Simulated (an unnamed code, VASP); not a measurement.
# SnPHO3: VASP beside the unnamed code

One calculation is typed for both programs; each brings its own data sets. How far apart do they land? The cell is taken from a series of runs on this material, whose earlier steps may have relaxed, scaled, displaced or heated it; both programs get it as it stands.

Main program and level: unnamed code; plane waves, with VASP 6.6.1 beside it; PBE.

## Step 1: The starting structure

The structure is monoclinic, space group Cc (No. 9). Conventional cell: a = 7.076 Å, b = 12.347 Å, c = 4.682 Å, α = 90.00°, β = 120.93°, γ = 90.00°. Nearest to Sn lie 3 O at 2.12 to 2.19 Å. Nearest to P lie 1 H at 1.24 Å and 3 O at 1.52 to 1.53 Å. Nearest to O lie 1 P at 1.52 Å and 1 Sn at 2.15 Å. Nearest to O lie 1 P at 1.53 Å and 1 H at 2.11 Å and 1 Sn at 2.12 Å. Nearest to O lie 1 P at 1.52 Å and 1 Sn at 2.19 Å. H has 1 P at 1.24 Å nearest. Farther neighbours and most contacts between anions are not listed.

Structure file:

```
Sn P O H
1.0
     3.53785   -6.17340    0.00000
     3.53785    6.17340    0.00000
    -2.40645    0.00000    4.01611
Sn P O H
2 2 6 2
Direct
  0.97316 0.24392 0.57173
  0.24392 0.97316 0.07173
  0.35724 0.63556 0.39220
  0.63556 0.35724 0.89220
  0.20490 0.59130 0.57910
  0.59130 0.20490 0.07910
  0.41790 0.85470 0.32690
  0.85470 0.41790 0.82690
  0.24570 0.40430 0.08280
  0.40430 0.24570 0.58280
  0.56690 0.72370 0.59040
  0.72370 0.56690 0.09040
```

## Step 2: VASP: dielectric response, PBE

The response to a field tests empty states and converges slowly with the mesh.

Lines of VASP's logs that name or quote its potential files are left out.

Contents of INCAR:

```
SYSTEM = SnPHO3
PREC = Accurate
ENCUT = 520
EDIFF = 1E-08
NELM = 120
ISMEAR = 0
SIGMA = 0.01
LREAL = .FALSE.
ALGO = Normal
GGA = PE
NBANDS = 50
LORBIT = 11
LWAVE = .FALSE.
LCHARG = .FALSE.
ISIF = 2
LEPSILON = .TRUE.
LASPH = .TRUE.
GGA_COMPAT = .FALSE.
EFERMI = MIDGAP
KPAR = 2
```

Contents of POSCAR:

```
SnPHO3
1.0
    3.5378500000     -6.1734000000      0.0000000000
    3.5378500000      6.1734000000      0.0000000000
   -2.4064519505      0.0000000000      4.0161146174
Sn P O H
2 2 6 2
Direct
    0.9731620000      0.2439180000      0.5717300000
    0.2439180000      0.9731620000      0.0717300000
    0.3572400000      0.6355600000      0.3922000000
    0.6355600000      0.3572400000      0.8922000000
    0.2049000000      0.5913000000      0.5791000000
    0.5913000000      0.2049000000      0.0791000000
    0.4179000000      0.8547000000      0.3269000000
    0.8547000000      0.4179000000      0.8269000000
    0.2457000000      0.4043000000      0.0828000000
    0.4043000000      0.2457000000      0.5828000000
    0.5669000000      0.7237000000      0.5904000000
    0.7237000000      0.5669000000      0.0904000000
```

Contents of KPOINTS:

```
Automatic mesh
0
Gamma
4 4 6
0 0 0
```

PAW data sets: Sn_d, P, O and H (PBE family, release 64).

On the command line:

```sh
> mpirun -np 2 vasp_std
```

Numbers of over 12 decimals in the logs are rounded to 6 here.

What it wrote:

```text
[banner, memory and clock lines left out]
running    2 mpi-ranks, on    1 nodes
 distrk:  each k-point on    1 cores,    2 groups
 distr:  one band on    1 cores,    1 groups

 POSCAR found type information on POSCAR SnP O H
 POSCAR found :  4 types and      12 ions
 LDA part: xc-table for (Slater+PW92), standard interpolation
 POSCAR, INCAR and KPOINTS ok, starting setup
 FFT: planning ... GRIDC
 FFT: planning ... GRID_SOFT
 FFT: planning ... GRID
 WAVECAR not read
 entering main loop
       N       E                     dE             d eps       ncg     rms          rms(c)
DAV:   1     0.942290110802E+03    0.94229E+03   -0.35288E+04  3820   0.184E+03
DAV:   2     0.871253826643E+02   -0.85516E+03   -0.80738E+03  3800   0.565E+02
DAV:   3    -0.717892835589E+02   -0.15891E+03   -0.15554E+03  3884   0.206E+02
DAV:   4    -0.819811485983E+02   -0.10192E+02   -0.10094E+02  4136   0.584E+01
DAV:   5    -0.823481314214E+02   -0.36698E+00   -0.36623E+00  4312   0.113E+01    0.309E+01
DAV:   6    -0.723824706774E+02    0.99657E+01   -0.35770E+01  5554   0.362E+01    0.172E+01
DAV:   7    -0.722623549163E+02    0.12012E+00   -0.27710E+00  4520   0.915E+00    0.541E+00
DAV:   8    -0.721807383806E+02    0.81617E-01   -0.38768E-01  4304   0.351E+00    0.206E+00
DAV:   9    -0.721786256252E+02    0.21128E-02   -0.70151E-02  4752   0.173E+00    0.386E-01
DAV:  10    -0.721808472271E+02   -0.22216E-02   -0.10268E-02  3984   0.684E-01    0.188E-01
DAV:  11    -0.721816274710E+02   -0.78024E-03   -0.20108E-03  4672   0.284E-01    0.717E-02
DAV:  12    -0.721818148377E+02   -0.18737E-03   -0.37942E-04  4272   0.157E-01    0.449E-02
DAV:  13    -0.721818690087E+02   -0.54171E-04   -0.64753E-05  4408   0.599E-02    0.191E-02
DAV:  14    -0.721818849265E+02   -0.15918E-04   -0.34381E-05  3928   0.310E-02    0.892E-03
DAV:  15    -0.721818863772E+02   -0.14507E-05   -0.41351E-06  4912   0.177E-02    0.257E-03
DAV:  16    -0.721818871389E+02   -0.76171E-06   -0.17502E-06  4000   0.644E-03    0.189E-03
DAV:  17    -0.721818872058E+02   -0.66876E-07   -0.15330E-07  4328   0.223E-03    0.146E-03
DAV:  18    -0.721818872364E+02   -0.30602E-07   -0.49289E-08  3368   0.154E-03    0.437E-04
DAV:  19    -0.721818872548E+02   -0.18417E-07   -0.82634E-09  2968   0.689E-04    0.161E-04
DAV:  20    -0.721818872612E+02   -0.64174E-08   -0.39198E-09  2272   0.374E-04
   1 F= -.72181887E+02 E0= -.72181887E+02  d E =0.000000E+00
 Linear response reoptimize wavefunctions to high precision
DAV:   1    -0.721818872620E+02   -0.75670E-09   -0.65274E-10  2080   0.225E-04
DAV:   2    -0.721818872619E+02    0.83674E-10   -0.20751E-10  1984   0.981E-05
 Linear response G [H, r] |phi>, progress :
  Direction:   1
       N       E                     dE             d eps       ncg     rms
 LRF_COMMUTATOR internal error: the vector H(1)-e(1) S(1) |phi(0)> is not orthog
 onal to |phi(0)> (-1.062591567858456E-004,-2.514481678428382E-015)
RMM:   1    -0.239047615524E+03   -0.23905E+03    0.10900E+03  4277   0.266E+02
 LRF_COMMUTATOR internal error: the vector H(1)-e(1) S(1) |phi(0)> is not orthog
 onal to |phi(0)> (-1.062591567858456E-004,-2.514481678428382E-015)
RMM:   2    -0.250997956754E+03   -0.11950E+02   -0.14457E+02  6427   0.575E+01
 LRF_COMMUTATOR internal error: the vector H(1)-e(1) S(1) |phi(0)> is not orthog
 onal to |phi(0)> (-1.062591567858456E-004,-2.514481678428382E-015)
RMM:   3    -0.252419736183E+03   -0.14218E+01   -0.11075E+01  7054   0.144E+01
RMM:   4    -0.252531278201E+03   -0.11154E+00   -0.90416E-01  7164   0.336E+00
RMM:   5    -0.252542174838E+03   -0.10897E-01   -0.10251E-01  7183   0.995E-01
RMM:   6    -0.252543628870E+03   -0.14540E-02   -0.10871E-02  7281   0.291E-01
RMM:   7    -0.252544041021E+03   -0.41215E-03   -0.30730E-03  7535   0.102E-01
RMM:   8    -0.252544046251E+03   -0.52296E-05   -0.17059E-04  7733   0.381E-02
RMM:   9    -0.252544072377E+03   -0.26126E-04   -0.13116E-04  7996   0.203E-02
RMM:  10    -0.252544071377E+03    0.10002E-05    0.37644E-05  8002   0.148E-02
RMM:  11    -0.252544071237E+03    0.13966E-06   -0.49746E-05  8059   0.136E-02
RMM:  12    -0.252544074452E+03   -0.32153E-05    0.10576E-04  8044   0.134E-02
RMM:  13    -0.252544073235E+03    0.12173E-05   -0.48709E-04  8068   0.134E-02
RMM:  14    -0.252544076357E+03   -0.31217E-05    0.35998E-04  8063   0.134E-02
 Linear response G [H, r] |phi>, progress :
  Direction:   2
       N       E                     dE             d eps       ncg     rms
RMM:   1    -0.242441888738E+03   -0.24244E+03    0.10749E+03  4190   0.267E+02
RMM:   2    -0.251484768771E+03   -0.90429E+01   -0.13974E+02  6482   0.569E+01
RMM:   3    -0.252714420607E+03   -0.12297E+01   -0.98880E+00  7061   0.139E+01
RMM:   4    -0.252846384275E+03   -0.13196E+00   -0.74987E-01  7129   0.319E+00
RMM:   5    -0.252852332197E+03   -0.59479E-02   -0.92008E-02  7231   0.997E-01
RMM:   6    -0.252855918636E+03   -0.35864E-02   -0.20276E-02  7219   0.294E-01
[...]
RMM:   5    -0.252756273920E+03   -0.12736E-01   -0.12491E-01  7207   0.114E+00
RMM:   6    -0.252757950105E+03   -0.16762E-02   -0.12970E-02  7279   0.329E-01
RMM:   7    -0.252758369907E+03   -0.41980E-03   -0.29535E-03  7451   0.116E-01
RMM:   8    -0.252758388745E+03   -0.18838E-04    0.16865E-05  7686   0.415E-02
[...]
dielectric tensor                  component  2 :     0.024     3.701    -0.029
 Linear response to external field (no local field effect), progress :
  Direction:   3
       N       E                     dE             d eps       ncg     rms          rms(c)
RMM:   1    -0.602225579050E+00   -0.60223E+00    0.19781E+00  4407   0.765E+00
RMM:   2    -0.125662863528E+01   -0.65440E+00   -0.21464E-01  6889   0.167E+00
RMM:   3    -0.126127345387E+01   -0.46448E-02   -0.12058E-02  6978   0.335E-01
RMM:   4    -0.126157288337E+01   -0.29943E-03   -0.12548E-03  7018   0.931E-02
RMM:   5    -0.126161617301E+01   -0.43290E-04   -0.31501E-04  7228   0.315E-02
RMM:   6    -0.126162415137E+01   -0.79784E-05   -0.31834E-05  7225   0.101E-02
RMM:   7    -0.126162571897E+01   -0.15676E-05   -0.10027E-05  7556   0.361E-03
RMM:   8    -0.126162578838E+01   -0.69407E-07   -0.56526E-07  7497   0.116E-03
RMM:   9    -0.126162579609E+01   -0.77069E-08   -0.40206E-07  7378   0.787E-04
RMM:  10    -0.126162579698E+01   -0.88994E-09   -0.92523E-08  6991   0.692E-04
 change of polarisation eV/A/(eV/A) component  3 :    -0.118    -0.029     2.523
 dielectric tensor                  component  3 :    -0.121    -0.029     3.603
 Linear response to external field, progress :
  Direction:   1
       N       E                     dE             d eps       ncg     rms          rms(c)
RMM:   1    -0.618423243503E+00   -0.61842E+00    0.20902E+00  4465   0.775E+00
RMM:   2    -0.132005105697E+01   -0.70163E+00   -0.23439E-01  6916   0.173E+00    0.220E+00
RMM:   3    -0.123345423637E+01    0.86597E-01   -0.10592E-01  6678   0.135E+00    0.116E+00
RMM:   4    -0.127081169671E+01   -0.37357E-01   -0.62383E-02  6901   0.108E+00    0.368E-01
RMM:   5    -0.129831582936E+01   -0.27504E-01   -0.84315E-03  6905   0.354E-01    0.178E-01
RMM:   6    -0.131421563826E+01   -0.15900E-01   -0.83431E-04  6765   0.170E-01    0.398E-02
RMM:   7    -0.131693386128E+01   -0.27182E-02   -0.33652E-04  7051   0.540E-02    0.236E-02
RMM:   8    -0.131852551443E+01   -0.15917E-02    0.93347E-06  6745   0.296E-02    0.710E-03
RMM:   9    -0.131858249289E+01   -0.56978E-04   -0.66328E-05  7098   0.794E-03    0.416E-03
RMM:  10    -0.131863407127E+01   -0.51578E-04   -0.67639E-06  6841   0.345E-03    0.173E-03
RMM:  11    -0.131868936605E+01   -0.55295E-04    0.38036E-06  6839   0.263E-03    0.568E-04
RMM:  12    -0.131867607804E+01    0.13288E-04    0.39925E-07  7213   0.121E-03    0.197E-04
RMM:  13    -0.131867370680E+01    0.23712E-05    0.98949E-07  7488   0.826E-04    0.731E-05
RMM:  14    -0.131867014664E+01    0.35602E-05   -0.27244E-08  7630   0.702E-04    0.429E-05
RMM:  15    -0.131866984480E+01    0.30184E-06    0.64114E-07  7195   0.672E-04    0.166E-05
RMM:  16    -0.131866986142E+01   -0.16622E-07    0.77887E-07  6570   0.662E-04    0.669E-06
 change of polarisation eV/A/(eV/A) component  1 :     2.370     0.023    -0.132
 dielectric tensor                  component  1 :     3.444     0.023    -0.136
 Linear response to external field, progress :
  Direction:   2
       N       E                     dE             d eps       ncg     rms          rms(c)
RMM:   1    -0.588377027595E+00   -0.58838E+00    0.22973E+00  6665   0.774E+00
RMM:   2    -0.130472326040E+01   -0.71635E+00   -0.21593E-01 10436   0.167E+00    0.220E+00
RMM:   3    -0.120668234010E+01    0.98041E-01   -0.16734E-01 10119   0.156E+00    0.111E+00
RMM:   4    -0.122265099169E+01   -0.15969E-01   -0.42158E-02 10561   0.982E-01    0.455E-01
RMM:   5    -0.126089838498E+01   -0.38247E-01   -0.18102E-02 10703   0.496E-01    0.211E-01
RMM:   6    -0.127615585644E+01   -0.15257E-01   -0.47397E-04 10560   0.165E-01    0.428E-02
RMM:   7    -0.128076977737E+01   -0.46139E-02   -0.99073E-04 10147   0.573E-02    0.280E-02
RMM:   8    -0.128157411821E+01   -0.80434E-03   -0.13870E-05 10215   0.326E-02    0.464E-03
RMM:   9    -0.128213759518E+01   -0.56348E-03   -0.35284E-05 10915   0.101E-02    0.330E-03
RMM:  10    -0.128216687333E+01   -0.29278E-04    0.10385E-05 10562   0.423E-03    0.776E-04
RMM:  11    -0.128217497807E+01   -0.81047E-05    0.11070E-05 11347   0.154E-03    0.331E-04
RMM:  12    -0.128217066232E+01    0.43157E-05    0.57745E-06 11408   0.903E-04    0.176E-04
RMM:  13    -0.128216583643E+01    0.48259E-05    0.10109E-05 11317   0.766E-04    0.432E-05
RMM:  14    -0.128216568866E+01    0.14777E-06    0.34939E-06 11601   0.649E-04    0.253E-05
RMM:  15    -0.128216526364E+01    0.42503E-06    0.11948E-06 10813   0.619E-04    0.964E-06
 change of polarisation eV/A/(eV/A) component  2 :     0.000     2.315     0.000
 dielectric tensor                  component  2 :     0.000     3.387     0.000
 Linear response to external field, progress :
  Direction:   3
       N       E                     dE             d eps       ncg     rms          rms(c)
RMM:   1    -0.602225579050E+00   -0.60223E+00    0.19781E+00  4407   0.765E+00
RMM:   2    -0.125662879826E+01   -0.65440E+00   -0.21464E-01  6891   0.167E+00    0.211E+00
RMM:   3    -0.116454755984E+01    0.92081E-01   -0.91368E-02  6706   0.125E+00    0.110E+00
RMM:   4    -0.119916232146E+01   -0.34615E-01   -0.75338E-02  6852   0.115E+00    0.311E-01
RMM:   5    -0.122111524530E+01   -0.21953E-01   -0.76265E-03  6986   0.355E-01    0.180E-01
RMM:   6    -0.123773710491E+01   -0.16622E-01   -0.91967E-04  6807   0.176E-01    0.415E-02
RMM:   7    -0.124041390817E+01   -0.26768E-02   -0.41475E-04  7078   0.515E-02    0.263E-02
RMM:   8    -0.124225561258E+01   -0.18417E-02   -0.23750E-04  6694   0.288E-02    0.654E-03
RMM:   9    -0.124246769441E+01   -0.21208E-03   -0.48838E-05  7130   0.897E-03    0.428E-03
RMM:  10    -0.124262183767E+01   -0.15414E-03   -0.10500E-05  7009   0.390E-03    0.171E-03
RMM:  11    -0.124269795204E+01   -0.76114E-04   -0.50783E-06  7013   0.222E-03    0.486E-04
RMM:  12    -0.124269709348E+01    0.85856E-06   -0.13097E-06  7365   0.107E-03    0.138E-04
RMM:  13    -0.124269968821E+01   -0.25947E-05   -0.15301E-06  7550   0.704E-04    0.768E-05
RMM:  14    -0.124269828330E+01    0.14049E-05   -0.22660E-06  7523   0.630E-04    0.239E-05
RMM:  15    -0.124269873917E+01   -0.45587E-06   -0.20086E-06  6950   0.605E-04    0.103E-05
RMM:  16    -0.124269851910E+01    0.22007E-06   -0.28393E-06  6509   0.601E-04    0.381E-06
 change of polarisation eV/A/(eV/A) component  3 :    -0.132    -0.029     2.230
 dielectric tensor                  component  3 :    -0.136    -0.030     3.300
 Born effective charges drift removed
```

OUTCAR, selected parts (step 2):

```text
ion  position               nearest neighbor table
   1  0.973  0.244  0.572-   8 2.12   5 2.15   9 2.19   3 3.26
   2  0.244  0.973  0.072-   7 2.12   6 2.15  10 2.19   4 3.26
   3  0.357  0.636  0.392-  11 1.24   9 1.52   5 1.52   7 1.53   1 3.26
   4  0.636  0.357  0.892-  12 1.24  10 1.52   6 1.52   8 1.53   2 3.26
   5  0.205  0.591  0.579-   3 1.52   1 2.15
   6  0.591  0.205  0.079-   4 1.52   2 2.15
   7  0.418  0.855  0.327-   3 1.53   2 2.12
   8  0.855  0.418  0.827-   4 1.53   1 2.12
   9  0.246  0.404  0.083-   3 1.52   1 2.19
  10  0.404  0.246  0.583-   4 1.52   2 2.19
  11  0.567  0.724  0.590-   3 1.24
  12  0.724  0.567  0.090-   4 1.24

  LATTYP: Found a base centered monoclinic cell.
 ALAT       =     7.0757000000
 B/A-ratio  =     1.7449580960
 C/A-ratio  =     0.6616871829
 COS(beta)  =    -0.5139904634

 Subroutine GETGRP returns: Found  2 space group operations
 (whereof  1 operations were pure point group operations)

The static configuration has the point symmetry C_1 .
 The point group associated with its full space group is C_1h.

 Found     34 irreducible k-points:

   k-points           NKPTS =     34   k-points in BZ     NKDIM =     34   number of bands    NBANDS=     50

   dimension x,y,z NGX =    54 NGY =   54 NGZ =   36
   dimension x,y,z NGXF=   108 NGYF=  108 NGZF=   72

   ENCUT  =  520.0 eV  38.22 Ry    6.18 a.u.  13.23 13.23  8.71*2*pi/ulx,y,z

   NELECT =      76.0000    total number of electrons

 k-points in reciprocal lattice and weights: Automatic mesh
   0.00000000  0.00000000  0.00000000       0.010
   0.25000000  0.00000000  0.00000000       0.042
   0.50000000  0.00000000  0.00000000       0.021
   0.25000000  0.25000000  0.00000000       0.021
   0.50000000  0.25000000  0.00000000       0.042
  -0.25000000  0.25000000  0.00000000       0.021
   0.50000000  0.50000000  0.00000000       0.010
   0.00000000  0.00000000  0.16666667       0.021
   0.25000000  0.00000000  0.16666667       0.042
[...]
-0.25000000  0.25000000  0.50000000       0.021
   0.50000000  0.50000000  0.50000000       0.010

 average (electrostatic) potential at core
       1-103.0282       2-103.0282       3 -86.6069       4 -86.6069       5 -72.2341
       6 -72.2341       7 -72.0484       8 -72.0484       9 -72.1266      10 -72.1266
      11 -35.3321      12 -35.3321

  Total        8.8151983     11.1113389     11.1153887      0.0000000      0.0000000      2.3741413
  in kB       80.5086869    101.4792034    101.5161900      0.0000000      0.0000000     21.6828925
  external PRESSURE =      94.5013601 kB  Pullay stress =       0.0000000 kB

  energy-cutoff  :      520.00
  volume of cell :      175.43
      direct lattice vectors                 reciprocal lattice vectors
     3.537850000 -6.173400000  0.000000000     0.141328773 -0.080992646  0.084684063
     3.537850000  6.173400000  0.000000000     0.141328773  0.080992646  0.084684063
    -2.406451951  0.000000000  4.016114617     0.000000000  0.000000000  0.248996878

 POSITION                                       TOTAL-FORCE (eV/Angst)
 -----------------------------------------------------------------------------------
      2.93001     -4.50191      2.29613        -0.272675     -0.189478     -0.361073
      4.13323      4.50191      0.28808        -0.272675      0.189478     -0.361073
      2.56857      1.71818      1.57512        -1.367091      3.397516     -3.087118
      1.36534     -1.71818      3.58318        -1.367091     -3.397516     -3.087118
      1.42326      2.38540      2.32573        -0.747305      0.541290      0.505008
      2.62649     -2.38540      0.31767        -0.747305     -0.541290      0.505008
      3.71560      2.69654      1.31287         0.346060      0.361744     -0.173029
      2.51237     -2.69654      3.32093         0.346060     -0.361744     -0.173029
      2.10035      0.97910      0.33253        -0.183081     -0.755643     -0.336191
      0.89712     -0.97910      2.34059        -0.183081      0.755643     -0.336191
      3.14518      0.96799      2.37111         2.224093     -3.931446      3.452402
      4.34841     -0.96799      0.36306         2.224093      3.931446      3.452402
 -----------------------------------------------------------------------------------
    total drift:                                0.000220      0.000000     -0.000050

 MACROSCOPIC STATIC DIELECTRIC TENSOR (including local field effects in DFT)
 ------------------------------------------------------
           3.444485     0.000000    -0.136310
           0.000000     3.387490     0.000000
          -0.136117     0.000000     3.299858
 ------------------------------------------------------

 PIEZOELECTRIC TENSOR (including local field effects)  for field in x, y, z        (C/m^2)
          XX          YY          ZZ          XY          YZ          ZX
  --------------------------------------------------------------------------------
  x    -0.46436     0.07342     0.16321     0.00000     0.00000    -0.04628
  y     0.00000     0.00000     0.00000    -0.11705    -0.16874     0.00000
  z     0.08601    -0.03708    -0.45665     0.00000     0.00000     0.05457

 BORN EFFECTIVE CHARGES (including local field effects) (in |e|, cummulative output)
 ---------------------------------------------------------------------------------
 ion    1
    1     2.75022    -0.47315     0.06666
    2    -0.25328     2.87007     0.06067
    3     0.05201    -0.31440     2.89726
 ion    2
    1     2.75022     0.47315     0.06666
    2     0.25328     2.87007    -0.06067
    3     0.05201     0.31440     2.89726
 ion    3
    1     3.96400     0.37690    -0.63253
    2     0.98195     2.61855     0.62668
    3    -0.68014     1.05972     3.04230
 ion    4
    1     3.96400    -0.37690    -0.63253
    2    -0.98195     2.61855    -0.62668
    3    -0.68014    -1.05972     3.04230
 ion    5
    1    -2.98985     0.06607     0.49165
    2    -0.28144    -1.19789    -0.39473
    3     0.81162    -0.66863    -1.44210
 ion    6
    1    -2.98985    -0.06607     0.49165
    2     0.28144    -1.19789     0.39473
    3     0.81162     0.66863    -1.44210
 ion    7
    1    -2.19593    -1.12631     0.37591
    2    -0.97210    -2.43291     0.67488
    3     0.12293     0.43441    -1.24195
 ion    8
    1    -2.19593     1.12631     0.37591
    2     0.97210    -2.43291    -0.67488
    3     0.12293    -0.43441    -1.24195
 ion    9
    1    -1.20300    -0.26073    -0.32981
    2    -0.33449    -1.58041    -0.41861
    3    -0.32824    -0.36466    -2.93059
 ion   10
    1    -1.20300     0.26073    -0.32981
    2     0.33449    -1.58041     0.41861
    3    -0.32824     0.36466    -2.93059
 ion   11
    1    -0.32544    -0.02169     0.02812
    2    -0.04537    -0.27742     0.04815
    3     0.02182    -0.07745    -0.32490
 ion   12
    1    -0.32544     0.02169     0.02812
    2     0.04537    -0.27742    -0.04815
    3     0.02182     0.07745    -0.32490
```

(Part 1 of 2 ends here.)

[Lines on the potential files, build, host, timing and source positions are cut from VASP's logs without a mark.]

[Logs are printed without paths, hosts, clocks, repeated set-up lines and the standing remarks that a program may print on its own settings, such as how far it seeks lower states.]

[Hosts, paths, dates, database ids (printed as entryN), source tags and the programs' standing remarks are cut or masked in the printed files.]

[VASP runs that did not converge can be left out without a line of their own.]
